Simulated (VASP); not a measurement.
# B17BrN17 (a cell with a defect) in VASP: relaxation of the atoms with PBE

Aim: the relaxation of the atoms of B17BrN17 (a cell with a defect) with PBE.

Everything below comes from runs of VASP 6.6.1. Logs are shortened: lines on timing, memory, paths and dates and some standing lists are left out, and cuts for length are marked.

## Step 1: The cell of the first run

The cell holds a defect, 35 atoms: a = 7.465 Å, b = 7.465 Å, c = 6.495 Å, α = 90.00°, β = 90.00°, γ = 120.00°.

## Step 2: Relaxation of the atoms, PBE

Input file INCAR:

```
PREC     = Accurate       # precision mode
ENCUT    = 520            # plane-wave cutoff, eV
EDIFF    = 1E-7           # SCF threshold, eV
ISMEAR   = -1             # smearing method
SIGMA    = 0.01           # smearing width, eV
LREAL    = Auto         
LASPH    = T              # aspherical terms in the spheres
NELM     = 60             # most SCF steps
ALGO     = Normal         # electronic algorithm
ISIF     = 2              # what is computed and relaxed
LWAVE    = F              # write WAVECAR
LCHARG   = F              # write CHGCAR
GGA      = PE             # functional
IBRION   = 2              # ionic algorithm
NSW      = 100            # ionic steps
EDIFFG   = -0.03          # ionic threshold
NELECT   = 142.0
```

Input file KPOINTS:

```
Automatic mesh
0
Gamma
  1 1 1
  0.25 0.25 0.25
```

Input file POSCAR:

```
B17BrN17
1.0
    7.4650312800      0.0000000000      0.0000000000
   -3.7325156400      6.4649067300      0.0000000000
    0.0000000000      0.0000000000      6.4954828800
B N Br
17 17 1
Direct
    0.1111111100      0.2222222200      0.2500000000
    0.2222222200      0.1111111100      0.7500000000
    0.1111111100      0.5555555600      0.2500000000
    0.2222222200      0.4444444400      0.7500000000
    0.1111111100      0.8888888900      0.2500000000
    0.2222222200      0.7777777800      0.7500000000
    0.4444444400      0.2222222200      0.2500000000
    0.5555555600      0.1111111100      0.7500000000
    0.4444444400      0.5555555600      0.2500000000
    0.4444444400      0.8888888900      0.2500000000
    0.5555555600      0.7777777800      0.7500000000
    0.7777777800      0.2222222200      0.2500000000
    0.8888888900      0.1111111100      0.7500000000
    0.7777777800      0.5555555600      0.2500000000
    0.8888888900      0.4444444400      0.7500000000
    0.7777777800      0.8888888900      0.2500000000
    0.8888888900      0.7777777800      0.7500000000
    0.1111111100      0.2222222200      0.7500000000
    0.2222222200      0.1111111100      0.2500000000
    0.1111111100      0.5555555600      0.7500000000
    0.2222222200      0.4444444400      0.2500000000
    0.1111111100      0.8888888900      0.7500000000
    0.2222222200      0.7777777800      0.2500000000
    0.5555555600      0.1111111100      0.2500000000
    0.4444444400      0.5555555600      0.7500000000
    0.5555555600      0.4444444400      0.2500000000
    0.4444444400      0.8888888900      0.7500000000
    0.5555555600      0.7777777800      0.2500000000
    0.7777777800      0.2222222200      0.7500000000
    0.8888888900      0.1111111100      0.2500000000
    0.7777777800      0.5555555600      0.7500000000
    0.8888888900      0.4444444400      0.2500000000
    0.7777777800      0.8888888900      0.7500000000
    0.8888888900      0.7777777800      0.2500000000
    0.4444444400      0.2222222200      0.7500000000
```

Potentials or basis: VASP PAW PBE potentials, release 64 (B, N, Br).

On the command line:

```
> cat potpaw_PBE.64/B/POTCAR potpaw_PBE.64/N/POTCAR potpaw_PBE.64/Br/POTCAR > POTCAR
> mpirun -np 1 vasp_std > vasp.out
```

OUTCAR:

```text
PREC = Accurate
   ENCUT = 520
   EDIFF = 1E-7
   ISMEAR = -1
   LREAL = Auto
   LASPH = T
   NELM = 60
   ISIF = 2
   GGA = PE
   IBRION = 2
   NSW = 100
   EDIFFG = -0.03
   NELECT = 142.0

 ion  position               nearest neighbor table
   1  0.111  0.222  0.250-  19 1.44  30 1.44  21 1.44
   2  0.222  0.111  0.750-  18 1.44  35 1.44  22 1.44
   3  0.111  0.556  0.250-  32 1.44  23 1.44  21 1.44
   4  0.222  0.444  0.750-  25 1.44  18 1.44  20 1.44
   5  0.111  0.889  0.250-  23 1.44  34 1.44  19 1.44
   6  0.222  0.778  0.750-  22 1.44  27 1.44  20 1.44
[... 16 lines left out ...]
  23  0.222  0.778  0.250-   5 1.44  10 1.44   3 1.44
  24  0.556  0.111  0.250-  12 1.44  10 1.44   7 1.44
  25  0.444  0.556  0.750-   4 1.44  11 1.44
  26  0.556  0.444  0.250-  14 1.44   7 1.44   9 1.44
  27  0.444  0.889  0.750-   6 1.44   8 1.44  11 1.44
  28  0.556  0.778  0.250-  16 1.44   9 1.44  10 1.44
  29  0.778  0.222  0.750-  13 1.44   8 1.44  15 1.44
  30  0.889  0.111  0.250-  12 1.44   1 1.44  16 1.44
  31  0.778  0.556  0.750-  17 1.44  15 1.44
  32  0.889  0.444  0.250-   3 1.44  12 1.44  14 1.44
  33  0.778  0.889  0.750-  17 1.44  11 1.44  13 1.44
  34  0.889  0.778  0.250-  16 1.44   5 1.44  14 1.44
  35  0.444  0.222  0.750-   2 1.44   8 1.44

  LATTYP: Found a hexagonal cell.
 ALAT       =     7.4650312800
 C/A-ratio  =     0.8701213212

  Lattice vectors:

 A1 = (   7.4650312800,   0.0000000000,   0.0000000000)
 A2 = (  -3.7325156400,   6.4649067300,   0.0000000000)
 A3 = (   0.0000000000,   0.0000000000,   6.4954828800)

Analysis of symmetry for initial positions (statically):
=====================================================================
 Subroutine PRICEL returns:
 Original cell was already a primitive cell.

 Routine SETGRP: Setting up the symmetry group for a
 hexagonal supercell.

 Subroutine GETGRP returns: Found  4 space group operations
 (whereof  1 operations were pure point group operations)
 out of a pool of 24 trial point group operations.

The static configuration has the point symmetry C_1 .
 The point group associated with its full space group is C_2v.

Analysis of symmetry for dynamics (positions and initial velocities):
=====================================================================
 Subroutine PRICEL returns:
 Original cell was already a primitive cell.

 Routine SETGRP: Setting up the symmetry group for a
 hexagonal supercell.

 Subroutine GETGRP returns: Found  4 space group operations
[... 173 lines left out ...]
   LHFCALC =     F    Hartree Fock is set to
   AEXX    =    0.0000 exact exchange contribution
   IVDW    =     0    specifies the selected vdW correction
   LEPSILON=     F    determine dielectric tensor
   LRPA    =     F    only Hartree local field effects (RPA)
 conjugate gradient relaxation of ions
 non-spin polarized calculation
  energy-cutoff  :      520.00
  volume of cell :      313.48
 maximum number of plane-waves:      8452
 NGX is ok and might be reduce to    56
   NGX = 27   NGY = 27   NGZ = 25

--------------------------------------- Ionic step        1  -------------------------------------------

 number of electron     141.9999999 magnetization

 Free energy of the ion-electron system (eV)
  ---------------------------------------------------
  ext. energy  EPLUGINS =         0.00000000
  ---------------------------------------------------
  free energy    TOTEN  =      -285.30074729 eV

  energy without entropy =     -285.28814402  energy(sigma->0) =     -285.29444566

------------------------ aborting loop because EDIFF is reached ----------------------------------------

  FORCE on cell =-STRESS in cart. coord.  units (eV):
  Direction    XX          YY          ZZ          XY          YZ          ZX
  --------------------------------------------------------------------------------------
  -------------------------------------------------------------------------------------
  Total       75.3492844     42.6753650     -1.8729838      0.0000000      0.0000000      0.0000000
  in kB      385.1096282    218.1134709     -9.5728061      0.0000000      0.0000000      0.0000000
  external PRESSURE =     197.8834310 kB  Pullay stress =       0.0000000 kB
[... 188 lines left out ...]
  FREE ENERGIE OF THE ION-ELECTRON SYSTEM (eV)
  ---------------------------------------------------
  free  energy   TOTEN  =      -292.2412181596 eV

  energy  without entropy=     -292.2412181596  energy(sigma->0) =     -292.24121816

[... ionic steps 4 to 23 ...]

--------------------------------------- Ionic step       24  -------------------------------------------

 number of electron     141.9999999 magnetization

------------------------ aborting loop because EDIFF is reached ----------------------------------------
[... 133 lines left out ...]
--------------------------------------- Ionic step       26  -------------------------------------------

 number of electron     141.9999998 magnetization

 Free energy of the ion-electron system (eV)
  ---------------------------------------------------
  ext. energy  EPLUGINS =         0.00000000
  ---------------------------------------------------
  free energy    TOTEN  =      -296.08244877 eV

  energy without entropy =     -296.08244877  energy(sigma->0) =     -296.08244877

 E-fermi :   2.9859     XC(G=0): -10.2475

 val. band max:        2.7223288894   @ k =   0.2500   0.2500   0.2500
 cond. band min:       3.5030945078   @ k =   0.2500   0.2500   0.2500
 fundamental gap:      0.7807656185
 Fermi energy:         2.9858556505

 k-point     1 :       0.2500    0.2500    0.2500
  band No.  band energies     occupation
      1     -16.0602      2.00000
      2     -15.0682      2.00000
      3     -14.7983      2.00000
      4     -14.1255      2.00000
      5     -13.6798      2.00000
      6     -13.6124      2.00000
[... 75 lines left out ...]
     82       9.5388      0.00000
     83       9.9613      0.00000

 k-point     2 :       0.5000    0.2500    0.2500
  band No.  band energies     occupation
      1     -16.0183      2.00000
      2     -15.2482      2.00000
      3     -14.6699      2.00000
      4     -14.1271      2.00000
      5     -13.7234      2.00000
      6     -13.6258      2.00000
[... 75 lines left out ...]
     82       9.5535      0.00000
     83       9.7371      0.00000
 [bands above 83 left out]

------------------------ aborting loop because EDIFF is reached ----------------------------------------

  FORCE on cell =-STRESS in cart. coord.  units (eV):
  Direction    XX          YY          ZZ          XY          YZ          ZX
  --------------------------------------------------------------------------------------
  -------------------------------------------------------------------------------------
  Total       45.5222121     10.0671036     -1.6715739      0.0000000      0.0000000      0.0000000
  in kB      232.6636848     51.4528910     -8.5434016      0.0000000      0.0000000      0.0000000
  external PRESSURE =      91.8577247 kB  Pullay stress =       0.0000000 kB
[... 50 lines left out ...]
  FREE ENERGIE OF THE ION-ELECTRON SYSTEM (eV)
  ---------------------------------------------------
  free  energy   TOTEN  =      -296.0824487692 eV

  energy  without entropy=     -296.0824487692  energy(sigma->0) =     -296.08244877

 reached required accuracy - stopping structural energy minimisation
```

CONTCAR:

```text
B17BrN17
   1.00000000000000
     7.4650312799999998    0.0000000000000000    0.0000000000000000
    -3.7325156399999999    6.4649067300000000    0.0000000000000000
     0.0000000000000000    0.0000000000000000    6.4954828800000000
  B               N               Br
    17    17     1
Direct
     0.1109183983351479    0.2223099568010848    0.2500000000000000
     0.1947669681336811    0.1043111125953392    0.7500000000000000
     0.1110083847647480    0.5553501095294919    0.2500000000000000
     0.2112267833571046    0.4406826932250271    0.7500000000000000
     0.1108765148521443    0.8884364364756738    0.2500000000000000
     0.2238754004807716    0.7810841409615458    0.7500000000000000
[... 27 lines left out ...]
     0.8888875134850801    0.7777233719746975    0.2500000000000000
     0.4908131505180807    0.3149596410361643    0.7500000000000000

  0.00000000E+00  0.00000000E+00  0.00000000E+00
  0.00000000E+00  0.00000000E+00  0.00000000E+00
  0.00000000E+00  0.00000000E+00  0.00000000E+00
  0.00000000E+00  0.00000000E+00  0.00000000E+00
  0.00000000E+00  0.00000000E+00  0.00000000E+00
  0.00000000E+00  0.00000000E+00  0.00000000E+00
[... 27 lines left out ...]
  0.00000000E+00  0.00000000E+00  0.00000000E+00
  0.00000000E+00  0.00000000E+00  0.00000000E+00
```

Wall time 66 min (1 thread of Intel Xeon 8259CL, shared host); peak memory 0.45 GiB.

Results:

```
Free energy                  : -296.0824 eV
Energy gained by relaxing    : 308.0 meV/atom
Ionic steps                  : 26
Largest force after relaxing : 0.029 eV/Å
```

Forces in eV/Å, atoms in the order of the input:
```
B   -0.005 -0.006  0.000
B   -0.009  0.027  0.000
B    0.000 -0.001  0.000
B    0.004 -0.003  0.000
B   -0.001 -0.005  0.000
B    0.000 -0.013  0.000
B    0.000 -0.006  0.000
B    0.009  0.027  0.000
B   -0.005  0.003  0.000
B    0.001 -0.005  0.000
B   -0.001  0.006  0.000
B    0.005 -0.006  0.000
B    0.000  0.009  0.000
B    0.005  0.003  0.000
B   -0.004 -0.003  0.000
B    0.000  0.000  0.000
B    0.001  0.006  0.000
N    0.018 -0.009  0.000
N    0.004  0.002  0.000
N    0.000  0.006  0.000
N    0.003 -0.002  0.000
N    0.002  0.012  0.000
N    0.000 -0.004  0.000
N   -0.004  0.002  0.000
N    0.002 -0.002  0.000
N    0.000 -0.006  0.000
N   -0.002  0.012  0.000
N   -0.003 -0.008  0.000
N   -0.018 -0.009  0.000
N    0.000  0.000  0.000
N   -0.002 -0.002  0.000
N   -0.003 -0.002  0.000
N    0.000 -0.020  0.000
N    0.003 -0.008  0.000
Br   0.000  0.006  0.000
```

Step by step:
```
step  energy change (eV)  largest force (eV/Å)  pressure (GPa)
   1              0.0000               29.0502           19.79
   2             11.6723               16.9488           22.66
   3             -6.9405                6.8150           14.38
   4             -7.6737                6.3323           13.46
   5             -8.5812                5.8924           12.58
   6             -8.6893                4.8412           12.29
   7             -8.7585                4.4325           12.29
   8             -7.2633               10.0428           13.01
   9             -9.8272                2.9770           11.10
  10            -10.3465                3.3779           10.21
  11            -10.3858                2.3999           10.26
  12            -10.5699                2.3718            9.38
  13            -10.6106                1.4165            9.55
  14            -10.6886                1.3301            8.86
  15            -10.7264                0.8026            9.07
  16            -10.7619                0.6015            8.94
  17            -10.7640                0.4621            8.96
  18            -10.7669                0.6658            8.98
  19            -10.7743                0.2836            8.97
  20            -10.7801                0.1034            9.13
  21            -10.7803                0.1091            9.16
  22            -10.7811                0.1067            9.21
  23            -10.7813                0.0549            9.20
  24            -10.7816                0.0441            9.19
  25            -10.7816                0.0405            9.19
  26            -10.7817                0.0287            9.19
```

Final structure:
```
CELL_PARAMETERS angstrom
7.46503 0.00000 0.00000
-3.73252 6.46491 0.00000
0.00000 0.00000 6.49548
ATOMIC_POSITIONS crystal
B 0.11092 0.22231 0.25000
B 0.19477 0.10431 0.75000
B 0.11101 0.55535 0.25000
B 0.21123 0.44068 0.75000
B 0.11088 0.88844 0.25000
B 0.22388 0.78108 0.75000
B 0.44450 0.22234 0.25000
B 0.57621 0.10431 0.75000
B 0.44430 0.55558 0.25000
B 0.44423 0.88844 0.25000
B 0.55127 0.76618 0.75000
B 0.77806 0.22231 0.25000
B 0.88168 0.09670 0.75000
B 0.77795 0.55558 0.25000
B 0.89612 0.44068 0.75000
B 0.77766 0.88865 0.25000
B 0.88158 0.76618 0.75000
N 0.09788 0.21763 0.75000
N 0.22225 0.11102 0.25000
N 0.11359 0.56051 0.75000
N 0.22205 0.44419 0.25000
N 0.10976 0.88862 0.75000
N 0.22214 0.77762 0.25000
N 0.55544 0.11102 0.25000
N 0.42499 0.54679 0.75000
N 0.55552 0.44438 0.25000
N 0.44553 0.88862 0.75000
N 0.55550 0.77772 0.25000
N 0.78642 0.21763 0.75000
N 0.88881 0.11096 0.25000
N 0.78847 0.54679 0.75000
N 0.88881 0.44419 0.25000
N 0.77135 0.87604 0.75000
N 0.88889 0.77772 0.25000
Br 0.49081 0.31496 0.75000
```

Caveat: the cell carries a net charge on a neutralising background, which shifts energy and pressure; the cell is charged against a uniform background, so pressure and absolute levels hang on convention.
